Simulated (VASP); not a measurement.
# AgPt3 (Pm-3m) in VASP: notebook, part 2 of 2

VASP 6.6.1. Earlier steps stand in the parts before.

### Step 6. Single point, r2SCAN

This run uses another cell than the first one, of 16.25 Å³/atom, 1.061 times its volume.

Contents of POSCAR:

```
AgPt3
1.0
    4.0208445900      0.0000000000      0.0000000000
    0.0000000000      4.0208445900      0.0000000000
    0.0000000000      0.0000000000      4.0208445900
Ag Pt
1 3
Direct
    0.0000000000      0.0000000000      0.0000000000
    0.0000000000      0.5000000000      0.5000000000
    0.5000000000      0.0000000000      0.5000000000
    0.5000000000      0.5000000000      0.0000000000
```

Contents of INCAR.step1:

```
ALGO = Normal
EDIFF = 1E-4
ENCUT = 520
GGA = PE
ISMEAR = -1
LASPH = T
LCHARG = F
LREAL = F
LWAVE = T
NBANDS = 28
NELM = 60
PREC = Accurate
SIGMA = 0.1
```

Contents of INCAR.step2:

```
ALGO = Normal
EDIFF = 1E-6
ENCUT = 520
ISIF = 2
ISMEAR = -1
ISTART = 1
LASPH = T
LCHARG = F
LMIXTAU = T
LREAL = F
LWAVE = F
METAGGA = R2SCAN
NBANDS = 28
NELM = 60
PREC = Accurate
SIGMA = 0.1
```

Contents of KPOINTS:

```
k-points
0
Gamma
  9 9 9
```

Potentials or basis: VASP PAW PBE potentials, release 64 (Ag, Pt).

Command:

```console
$ cat potpaw_PBE.64/Ag/POTCAR potpaw_PBE.64/Pt/POTCAR > POTCAR
$ cp INCAR.step1 INCAR
$ mpirun -np 1 vasp_std > vasp.out
$ cp INCAR.step2 INCAR
$ mpirun -np 1 vasp_std > vasp.out
```

Run time: 1.9 min. Hardware: 1 thread of Intel Xeon Platinum 8488C (Sapphire Rapids), shared host; peak memory 0.2 GiB.

Results (log left out):

```
Free energy : -175.8430 eV
Pressure    : -7.4 GPa
```

Levels at points of the mesh, in eV from the Fermi level:
| k point | band 18 | band 19 | band 20 | band 21 | band 22 | band 23 |
| --- | --- | --- | --- | --- | --- | --- |
| (0.00, 0.00, 0.00) | 0.22 | 0.68 | 0.68 | 0.68 | 2.33 | 2.33 |

Caveat: the PAW data sets were made with another functional, which shifts forces and pressure a little; spin-orbit coupling is left out, which moves the levels of the heavy elements.

### Step 7. Single point, r2SCAN

This run uses another cell than the first one, of 16.56 Å³/atom, 1.082 times its volume.

Contents of POSCAR:

```
AgPt3
1.0
    4.0464557500      0.0000000000      0.0000000000
    0.0000000000      4.0464557500      0.0000000000
    0.0000000000      0.0000000000      4.0464557500
Ag Pt
1 3
Direct
    0.0000000000      0.0000000000      0.0000000000
    0.0000000000      0.5000000000      0.5000000000
    0.5000000000      0.0000000000      0.5000000000
    0.5000000000      0.5000000000      0.0000000000
```

Contents of INCAR.step1:

```
SYSTEM = AgPt3
PREC = Accurate
ENCUT = 520
ISMEAR = -1
SIGMA = 0.1
LREAL = .FALSE.
LASPH = .TRUE.
NELM = 60
NBANDS = 28
GGA = PE
ALGO = Normal
EDIFF = 1E-4
LWAVE = .TRUE.
LCHARG = .FALSE.
```

Contents of INCAR.step2:

```
SYSTEM = AgPt3
PREC = Accurate
ENCUT = 520
EDIFF = 1E-6
ISMEAR = -1
SIGMA = 0.1
LREAL = .FALSE.
LASPH = .TRUE.
NELM = 60
ALGO = Normal
ISIF = 2
LWAVE = .FALSE.
LCHARG = .FALSE.
METAGGA = R2SCAN
LMIXTAU = .TRUE.
NBANDS = 28
ISTART = 1
```

Contents of KPOINTS:

```
Automatic mesh
0
G
  9 9 9
  0 0 0
```

Potentials or basis: VASP PAW PBE potentials, release 64 (Ag, Pt).

Command:

```console
$ cat potpaw_PBE.64/Ag/POTCAR potpaw_PBE.64/Pt/POTCAR > POTCAR
$ cp INCAR.step1 INCAR
$ mpirun -np 1 vasp_std > vasp.out
$ cp INCAR.step2 INCAR
$ mpirun -np 1 vasp_std > vasp.out
```

OUTCAR:

```text
SYSTEM = AgPt3
   PREC = Accurate
   ENCUT = 520
   EDIFF = 1E-6
   ISMEAR = -1
   LREAL = .FALSE.
   LASPH = .TRUE.
   NELM = 60
   ISIF = 2
   METAGGA = R2SCAN
   ISTART = 1

 ion  position               nearest neighbor table
   1  0.000  0.000  0.000-   2 2.86   3 2.86   4 2.86   2 2.86   3 2.86   2 2.86   4 2.86   2 2.86
                             3 2.86   4 2.86   3 2.86   4 2.86
   2  0.000  0.500  0.500-   1 2.86   3 2.86   4 2.86   1 2.86   4 2.86   1 2.86   3 2.86   1 2.86
                             3 2.86   4 2.86   4 2.86   3 2.86
   3  0.500  0.000  0.500-   1 2.86   2 2.86   4 2.86   1 2.86   4 2.86   2 2.86   4 2.86   4 2.86
                             1 2.86   2 2.86   1 2.86   2 2.86
   4  0.500  0.500  0.000-   1 2.86   2 2.86   3 2.86   2 2.86   3 2.86   1 2.86   3 2.86   3 2.86
                             1 2.86   2 2.86   2 2.86   1 2.86

  LATTYP: Found a simple cubic cell.
 ALAT       =     4.0464557500

  Lattice vectors:

 A1 = (   4.0464557500,   0.0000000000,   0.0000000000)
 A2 = (   0.0000000000,   4.0464557500,   0.0000000000)
 A3 = (   0.0000000000,   0.0000000000,   4.0464557500)

Analysis of symmetry for initial positions (statically):
=====================================================================
 Subroutine PRICEL returns:
 Original cell was already a primitive cell.

 Routine SETGRP: Setting up the symmetry group for a
 simple cubic supercell.

 Subroutine GETGRP returns: Found 48 space group operations
 (whereof 48 operations were pure point group operations)
 out of a pool of 48 trial point group operations.

The static configuration has the point symmetry O_h .

Analysis of symmetry for dynamics (positions and initial velocities):
=====================================================================
 Subroutine PRICEL returns:
 Original cell was already a primitive cell.

 Routine SETGRP: Setting up the symmetry group for a
 simple cubic supercell.
[... 121 lines left out ...]
   NUPDOWN=      -1.0000    fix difference up-down
   EMIN   =  10.00;   EMAX   =-10.00  energy-range for DOS
   EFERMI =   0.00;   METHOD = LEGACY
   ISMEAR =    -1;   SIGMA  =   0.10  broadening in eV -4-tet -1-fermi 0-gaus
   EFERMI_NEDOS =   21; number of points for ismear=-14 and -15
   IALGO  =     38    algorithm
   IMIX   =      4    mixing-type and parameters
     AMIX     =   0.40;   BMIX     =  1.00
     AMIX_MAG =   1.60;   BMIX_MAG =  1.00
  volume/ion in A,a.u.               =      16.56       111.78
  Fermi-wavevector in a.u.,A,eV,Ry     =   1.395066  2.636292 26.479771  1.946208
  Thomas-Fermi vector in A             =   2.518554
   LORBIT       =      0    0 simple, 1 ext, 2 COOP (PROOUT), +10 PAW based schemes
   METAGGA = R2SCAN    functional components
   LHFCALC =     F    Hartree Fock is set to
   AEXX    =    0.0000 exact exchange contribution
   IVDW    =     0    specifies the selected vdW correction
   LEPSILON=     F    determine dielectric tensor
   LRPA    =     F    only Hartree local field effects (RPA)
 non-spin polarized calculation
  energy-cutoff  :      520.00
  volume of cell :       66.26
 maximum number of plane-waves:      1806
 NGX is ok and might be reduce to    30
   NGX = 15   NGY = 15   NGZ = 15

 number of electron      40.9999983 magnetization

 Free energy of the ion-electron system (eV)
  ---------------------------------------------------
  ext. energy  EPLUGINS =         0.00000000
  ---------------------------------------------------
  free energy    TOTEN  =      -175.77275343 eV

  energy without entropy =     -175.65363365  energy(sigma->0) =     -175.71319354

 E-fermi :   8.8723     XC(G=0): -13.7462

 val. band max:        8.8299483827   @ k =   0.2222   0.0000   0.0000
 cond. band min:       8.8750342561   @ k =   0.4444   0.2222   0.1111
 fundamental gap:      0.0450858734
 Fermi energy:         8.8722997471

 k-point     1 :       0.0000    0.0000    0.0000
  band No.  band energies     occupation
      1       0.0196      2.00000
      2       2.6844      2.00000
      3       2.6844      2.00000
      4       2.9151      2.00000
      5       3.0375      2.00000
      6       3.0375      2.00000
[... 733 lines left out ...]
     27      19.5383      0.00000
     28      20.6463      0.00000

 [... further k-points ...]
[... 5 lines left out ...]
  --------------------------------------------------------------------------------------
  -------------------------------------------------------------------------------------
  Total       -4.4010781     -4.4010781     -4.4010781     -0.0000000      0.0000000      0.0000000
  in kB     -106.4253956   -106.4253956   -106.4253956     -0.0000000      0.0000000      0.0000000
  external PRESSURE =    -106.4253956 kB  Pullay stress =       0.0000000 kB

 VOLUME and BASIS-vectors are now :
 -----------------------------------------------------------------------------
  energy-cutoff  :      520.00
  volume of cell :       66.26
      direct lattice vectors                 reciprocal lattice vectors
     4.046455750  0.000000000  0.000000000     0.247129849  0.000000000  0.000000000
     0.000000000  4.046455750  0.000000000     0.000000000  0.247129849  0.000000000
     0.000000000  0.000000000  4.046455750     0.000000000  0.000000000  0.247129849

 POSITION                                       TOTAL-FORCE (eV/Angst)
 -----------------------------------------------------------------------------------
      0.00000      0.00000      0.00000         0.000000      0.000000      0.000000
      0.00000      2.02323      2.02323         0.000000      0.000000      0.000000
      2.02323      0.00000      2.02323         0.000000      0.000000      0.000000
      2.02323      2.02323      0.00000         0.000000      0.000000      0.000000
 -----------------------------------------------------------------------------------
    total drift:                                0.000000      0.000000     -0.000000

  FREE ENERGIE OF THE ION-ELECTRON SYSTEM (eV)
  ---------------------------------------------------
  free  energy   TOTEN  =      -175.7727534251 eV

  energy  without entropy=     -175.6536336529  energy(sigma->0) =     -175.71319354
```

OUTCAR.step1:

```text
SYSTEM = AgPt3
   PREC = Accurate
   ENCUT = 520
   ISMEAR = -1
   LREAL = .FALSE.
   LASPH = .TRUE.
[... 976 lines left out ...]
      0.00000      2.02323      2.02323         0.000000      0.000000      0.000000
      2.02323      0.00000      2.02323         0.000000      0.000000      0.000000
      2.02323      2.02323      0.00000         0.000000      0.000000      0.000000
 -----------------------------------------------------------------------------------
    total drift:                                0.000000      0.000000     -0.000000

  FREE ENERGIE OF THE ION-ELECTRON SYSTEM (eV)
  ---------------------------------------------------
  free  energy   TOTEN  =       -20.9171140346 eV

  energy  without entropy=      -20.7899857103  energy(sigma->0) =      -20.85354987
```

Run time: 1.9 min. Hardware: 1 thread of Intel Xeon Platinum 8488C (Sapphire Rapids), shared host; peak memory 0.21 GiB.

What came out:

- Free energy: -175.7728 eV
- Pressure: -10.6 GPa

Caveat: the PAW data sets were made with another functional, which shifts forces and pressure a little; spin-orbit coupling is left out, which moves the levels of the heavy elements.

### Step 8. Summary

| cell | k mesh | gap on the mesh (eV) | pressure (GPa) |
| --- | --- | --- | --- |
| a = 3.942 Å, 4 atoms | 9 × 9 × 9 | none | 5.3 |
| a = 3.969 Å, 4 atoms | 8 × 8 × 8 | none | 0.5 |
| a = 3.969 Å, 4 atoms | 9 × 9 × 9 | none | 0.5 |
| a = 3.995 Å, 4 atoms | 9 × 9 × 9 | none | -3.7 |
| a = 4.021 Å, 4 atoms | 9 × 9 × 9 | none | -7.4 |
| a = 4.046 Å, 4 atoms | 9 × 9 × 9 | none | -10.6 |

Alike in all rows: task single point; level r2SCAN; potentials or basis VASP PAW PBE potentials, release 64 (Ag, Pt); no spin polarisation; cutoff (eV) 520; smearing fermi-dirac 0.1 eV.

Caveats: the PAW data sets were made with another functional, which shifts forces and pressure a little; spin-orbit coupling is left out, which moves the levels of the heavy elements.

Total energies depend on the potentials used, so only differences within one code and one set of settings carry meaning.
